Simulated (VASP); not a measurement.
# HfBe2 (P6/mmm) in VASP: single point with PBEsol

Aim: the single point of HfBe2 with PBEsol.

Program: VASP 6.6.1. These are calculated values, not measurements. Logs are shortened: lines on timing, memory, paths and dates and some standing lists are left out, and cuts for length are marked.

## 1. The cell of the first run

The structure is hexagonal, space group P6/mmm (No. 191). Conventional cell: a = 3.757 Å, b = 3.757 Å, c = 3.151 Å, α = 90.00°, β = 90.00°, γ = 120.00°. Within 3.5 Å of Hf (site symmetry 6/mmm) lie 12 Be at 2.68 Å and 2 Hf at 3.15 Å. Within 2.9 Å of Be (site symmetry -6m2) lie 3 Be at 2.17 Å and 6 Hf at 2.68 Å.

## 2. Single point, PBEsol

Contents of INCAR:

```
PREC     = Accurate       # precision mode
ENCUT    = 600            # plane-wave cutoff, eV
EDIFF    = 1E-6           # SCF threshold, eV
ISMEAR   = -1             # smearing method
SIGMA    = 0.1            # smearing width, eV
LREAL    = False          # projectors in reciprocal space
LASPH    = True           # aspherical terms in the spheres
NELM     = 120            # most SCF steps
ALGO     = Normal         # electronic algorithm
ISIF     = 2              # what is computed and relaxed
LWAVE    = False          # write WAVECAR
LCHARG   = False          # write CHGCAR
GGA      = PS             # functional
NBANDS   = 14             # bands
GGA_COMPAT= False
```

Contents of KPOINTS:

```
regular mesh
0
Gamma
  8 8 8
```

Contents of POSCAR:

```
HfBe2
1.0
    3.7570928625      0.0000000000      0.0000000000
   -1.8785464313      3.2537378633      0.0000000000
    0.0000000000      0.0000000000      3.1511637585
Hf Be
1 2
Direct
    0.0000000000      0.0000000000      0.0000000000
    0.3333333333      0.6666666667      0.5000000000
    0.6666666667      0.3333333333      0.5000000000
```

Potentials or basis: VASP PAW PBE potentials, release 64 (Hf_pv, Be).

The run is started by

```sh
$ cat potpaw_PBE.64/Hf_pv/POTCAR potpaw_PBE.64/Be/POTCAR > POTCAR
$ mpirun -np 1 vasp_std > vasp.out
```

OUTCAR:

```text
PREC = Accurate
   ENCUT = 600
   EDIFF = 1E-6
   ISMEAR = -1
   LREAL = False
   LASPH = True
   NELM = 120
   ISIF = 2
   GGA = PS

 ion  position               nearest neighbor table
   1  0.000  0.000  0.000-   2 2.68   3 2.68   2 2.68   3 2.68   3 2.68   3 2.68   2 2.68   2 2.68
                             3 2.68   3 2.68   2 2.68   2 2.68
   2  0.333  0.667  0.500-   3 2.17   3 2.17   3 2.17   1 2.68   1 2.68   1 2.68   1 2.68   1 2.68
                             1 2.68
   3  0.667  0.333  0.500-   2 2.17   2 2.17   2 2.17   1 2.68   1 2.68   1 2.68   1 2.68   1 2.68
                             1 2.68

  LATTYP: Found a hexagonal cell.
 ALAT       =     3.7570928625
 C/A-ratio  =     0.8387239480

  Lattice vectors:

 A1 = (   3.7570928625,   0.0000000000,   0.0000000000)
 A2 = (  -1.8785464313,   3.2537378633,   0.0000000000)
 A3 = (   0.0000000000,   0.0000000000,   3.1511637585)

Analysis of symmetry for initial positions (statically):
=====================================================================
 Subroutine PRICEL returns:
 Original cell was already a primitive cell.

 Routine SETGRP: Setting up the symmetry group for a
 hexagonal supercell.

 Subroutine GETGRP returns: Found 24 space group operations
 (whereof 24 operations were pure point group operations)
 out of a pool of 24 trial point group operations.

The static configuration has the point symmetry D_6h.

Analysis of symmetry for dynamics (positions and initial velocities):
=====================================================================
 Subroutine PRICEL returns:
 Original cell was already a primitive cell.

 Routine SETGRP: Setting up the symmetry group for a
 hexagonal supercell.

 Subroutine GETGRP returns: Found 24 space group operations
 (whereof 24 operations were pure point group operations)
 out of a pool of 24 trial point group operations.

The dynamic configuration has the point symmetry D_6h.

 Subroutine INISYM returns: Found 24 space group operations
 (whereof 24 operations are pure point group operations),
 and found     1 'primitive' translations

----------------------------------------------------------------------------------------

                                     Primitive cell

  volume of cell :      38.5217

  direct lattice vectors                    reciprocal lattice vectors
     3.757092862  0.000000000  0.000000000     0.266163238  0.153669417  0.000000000
    -1.878546431  3.253737863  0.000000000     0.000000000  0.307338834  0.000000000
     0.000000000  0.000000000  3.151163759     0.000000000  0.000000000  0.317343076

  length of vectors
     3.757092862  3.757092863  3.151163759     0.307338834  0.307338834  0.317343076

  position of ions in fractional coordinates (direct lattice)
     0.000000000  0.000000000  0.000000000
     0.333333333  0.666666667  0.500000000
     0.666666667  0.333333333  0.500000000

  ion indices of the primitive-cell ions
   primitive index   ion index
                 1           1
                 2           2
                 3           3

----------------------------------------------------------------------------------------

 KPOINTS: regular mesh

Automatic generation of k-mesh.
 Grid dimensions read from file:
 generate k-points for:    8    8    8

 Generating k-lattice:

  Cartesian coordinates                     Fractional coordinates (reciprocal lattice)
     0.033270405  0.019208677  0.000000000     0.125000000  0.000000000  0.000000000
     0.000000000  0.038417354  0.000000000     0.000000000  0.125000000  0.000000000
     0.000000000  0.000000000  0.039667884     0.000000000  0.000000000  0.125000000

  Length of vectors
     0.038417354  0.038417354  0.039667884

  Shift w.r.t. Gamma in fractional coordinates (k-lattice)
     0.000000000  0.000000000  0.000000000

 Subroutine IBZKPT returns following result:
 ===========================================

 Found     50 irreducible k-points:

 Following reciprocal coordinates:
            Coordinates               Weight
  0.000000  0.000000  0.000000      1.000000
  0.125000 -0.000000  0.000000      6.000000
  0.250000 -0.000000  0.000000      6.000000
  0.375000 -0.000000  0.000000      6.000000
  0.500000 -0.000000  0.000000      3.000000
  0.125000  0.125000  0.000000      6.000000
[... 16 lines left out ...]
  0.250000 -0.000000  0.250000     12.000000
  0.375000 -0.000000  0.250000     12.000000
 [... further k-points ...]
   k-points           NKPTS =     50   k-points in BZ     NKDIM =     50   number of bands    NBANDS=     14
   number of dos      NEDOS =    301   number of ions     NIONS =      3
   total plane-waves  NPLWV =  25200
   dimension x,y,z NGX =    30 NGY =   30 NGZ =   28
   dimension x,y,z NGXF=    60 NGYF=   60 NGZF=   56
   ions per type =               1   2
   NGX,Y,Z   is equivalent  to a cutoff of  13.27, 13.27, 14.77 a.u.
   NGXF,Y,Z  is equivalent  to a cutoff of  26.55, 26.55, 29.54 a.u.
 SYSTEM =  unknown system
   PREC   = accura    normal or accurate (medium, high low for compatibility)
   ISTART =      0    job   : 0-new  1-cont  2-samecut
   ICHARG =      2    charge: 1-file 2-atom 10-const
   ISPIN  =      1    spin polarized calculation?
   LNONCOLLINEAR =      F non collinear calculations
   LSORBIT =      F    spin-orbit coupling
   LASPH  =      T    aspherical Exc in radial PAW
   ENCUT  =  600.0 eV  44.10 Ry    6.64 a.u.   7.50  7.50  6.29*2*pi/ulx,y,z
   NELM   =    120;   NELMIN=  2; NELMDL= -5     # of ELM steps
   EDIFF  = 0.1E-05   stopping-criterion for ELM
   LREAL  =      F    real-space projection
   EDIFFG = 0.1E-04   stopping-criterion for IOM
   NSW    =      0    number of steps for IOM
   IBRION =     -1    ionic relax: 0-MD 1-quasi-New 2-CG
   NFREE  =      0    steps in history (QN), initial steepest desc. (CG)
   ISIF   =      2    stress and relaxation
   ISYM   =      2    0-nonsym 1-usesym 2-fastsym
   POTIM  = 0.5000    time-step for ionic-motion
   TEBEG  =    0.0;   TEEND  =   0.0 temperature during run
   PSTRESS=    0.0 pullay stress
   NELECT =      14.0000    total number of electrons
   NUPDOWN=      -1.0000    fix difference up-down
   EMIN   =  10.00;   EMAX   =-10.00  energy-range for DOS
   EFERMI =   0.00;   METHOD = LEGACY
   ISMEAR =    -1;   SIGMA  =   0.10  broadening in eV -4-tet -1-fermi 0-gaus
   EFERMI_NEDOS =   21; number of points for ismear=-14 and -15
   IALGO  =     38    algorithm
   IMIX   =      4    mixing-type and parameters
     AMIX     =   0.40;   BMIX     =  1.00
     AMIX_MAG =   1.60;   BMIX_MAG =  1.00
  volume/ion in A,a.u.               =      12.84        86.65
  Fermi-wavevector in a.u.,A,eV,Ry     =   1.168286  2.207740 18.570473  1.364891
  Thomas-Fermi vector in A             =   2.304774
   LORBIT       =      0    0 simple, 1 ext, 2 COOP (PROOUT), +10 PAW based schemes
   GGA     = PS    functional components
   LHFCALC =     F    Hartree Fock is set to
   AEXX    =    0.0000 exact exchange contribution
   IVDW    =     0    specifies the selected vdW correction
   LEPSILON=     F    determine dielectric tensor
   LRPA    =     F    only Hartree local field effects (RPA)
 non-spin polarized calculation
  energy-cutoff  :      600.00
  volume of cell :       38.52
 maximum number of plane-waves:      1301
 NGX is ok and might be reduce to    30
   NGX = 15   NGY = 15   NGZ = 13

 number of electron      13.9999999 magnetization

 Free energy of the ion-electron system (eV)
  ---------------------------------------------------
  ext. energy  EPLUGINS =         0.00000000
  ---------------------------------------------------
  free energy    TOTEN  =       -19.00839690 eV

  energy without entropy =      -18.95240791  energy(sigma->0) =      -18.98040240

 E-fermi :   4.5337     XC(G=0): -11.0376

 val. band max:        4.4930643178   @ k =   0.3750  -0.0000   0.0000
 cond. band min:       4.5839018114   @ k =   0.3750   0.2500   0.2500
 fundamental gap:      0.0908374936
 Fermi energy:         4.5336615267

 k-point     1 :       0.0000    0.0000    0.0000
  band No.  band energies     occupation
      1     -25.2629      2.00000
      2     -25.2629      2.00000
      3     -24.9665      2.00000
      4      -3.5496      2.00000
      5       3.4826      1.99995
      6       3.4826      1.99995
      7       4.0794      1.97894
      8       8.4208      0.00000
      9       9.1971      0.00000
     10       9.1971      0.00000
     11      10.3256      0.00000
     12      10.3256      0.00000
     13      10.7589      0.00000
     14      13.1133      0.00000

 k-point     2 :       0.1250   -0.0000    0.0000
  band No.  band energies     occupation
      1     -25.2817      2.00000
      2     -25.2677      2.00000
      3     -24.9644      2.00000
      4      -3.3078      2.00000
      5       3.0916      2.00000
      6       3.6376      1.99974
      7       4.0884      1.97698
      8       7.5598      0.00000
      9       9.1271      0.00000
     10       9.5458      0.00000
     11       9.8063      0.00000
     12      10.3206      0.00000
     13      11.4749      0.00000
     14      13.8492      0.00000

 k-point     3 :       0.2500   -0.0000    0.0000
  band No.  band energies     occupation
      1     -25.3268      2.00000
      2     -25.2791      2.00000
      3     -24.9594      2.00000
      4      -2.6259      2.00000
      5       2.2104      2.00000
      6       4.0167      1.98869
      7       4.0396      1.98580
      8       6.7293      0.00000
      9       8.5853      0.00000
     10       8.9656      0.00000
     11       9.0167      0.00000
     12      11.6862      0.00000
     13      13.2205      0.00000
     14      14.6489      0.00000
[... 324 lines left out ...]
 k-point    23 :       0.2500   -0.0000    0.2500
  band No.  band energies     occupation
      1     -25.2992      2.00000
      2     -25.2526      2.00000
      3     -25.1981      2.00000
      4      -1.6221      2.00000
      5       2.5253      2.00000
      6       3.7363      1.99931
      7       3.9752      1.99252
      8       5.1629      0.00369
      9       6.8457      0.00000
     10       9.2739      0.00000
     11      11.4919      0.00000
     12      11.6462      0.00000
     13      11.9878      0.00000
     14      13.7268      0.00000

 k-point    24 :       0.3750   -0.0000    0.2500
  band No.  band energies     occupation
      1     -25.3423      2.00000
      2     -25.2634      2.00000
      3     -25.1919      2.00000
      4      -0.7097      2.00000
      5       1.4011      2.00000
      6       3.6919      1.99956
      7       4.1981      1.93260
      8       4.6406      0.51095
      9       7.8332      0.00000
     10       9.2337      0.00000
     11      10.2264      0.00000
     12      10.9535      0.00000
     13      13.3729      0.00000
     14      15.4352      0.00000

 [... further k-points ...]

------------------------ aborting loop because EDIFF is reached ----------------------------------------

  FORCE on cell =-STRESS in cart. coord.  units (eV):
  Direction    XX          YY          ZZ          XY          YZ          ZX
  --------------------------------------------------------------------------------------
  -------------------------------------------------------------------------------------
  Total        0.1115828      0.1115828     -0.1788215     -0.0000000      0.0000000      0.0000000
  in kB        4.6409000      4.6409000     -7.4374633     -0.0000000      0.0000000      0.0000000
  external PRESSURE =       0.6147789 kB  Pullay stress =       0.0000000 kB

 VOLUME and BASIS-vectors are now :
 -----------------------------------------------------------------------------
  energy-cutoff  :      600.00
  volume of cell :       38.52
      direct lattice vectors                 reciprocal lattice vectors
     3.757092862  0.000000000  0.000000000     0.266163238  0.153669417  0.000000000
    -1.878546431  3.253737863  0.000000000     0.000000000  0.307338834  0.000000000
     0.000000000  0.000000000  3.151163759     0.000000000  0.000000000  0.317343076

 POSITION                                       TOTAL-FORCE (eV/Angst)
 -----------------------------------------------------------------------------------
      0.00000      0.00000      0.00000         0.000000      0.000000     -0.000000
     -0.00000      2.16916      1.57558         0.000000     -0.000000      0.000000
      1.87855      1.08458      1.57558        -0.000000      0.000000     -0.000000
 -----------------------------------------------------------------------------------
    total drift:                                0.000000     -0.000000      0.000000

  FREE ENERGIE OF THE ION-ELECTRON SYSTEM (eV)
  ---------------------------------------------------
  free  energy   TOTEN  =       -19.0083968990 eV

  energy  without entropy=      -18.9524079085  energy(sigma->0) =      -18.98040240
```

Wall time 71 s (1 thread of Intel Xeon 8481C, shared host); peak memory 0.18 GiB.

Results:

| Quantity | Value |
| --- | --- |
| Free energy | -19.0084 eV |
| Pressure | 0.1 GPa |
| Band gap on the k mesh | zero (bands 7 and 8 overlap by 2.57 eV) |

Caveat: the PAW data sets were made with another functional, which shifts forces and pressure a little; spin-orbit coupling is left out, which moves the levels of the heavy elements.

The gap in the log of VASP goes by the Fermi energy; the results here count the filled bands.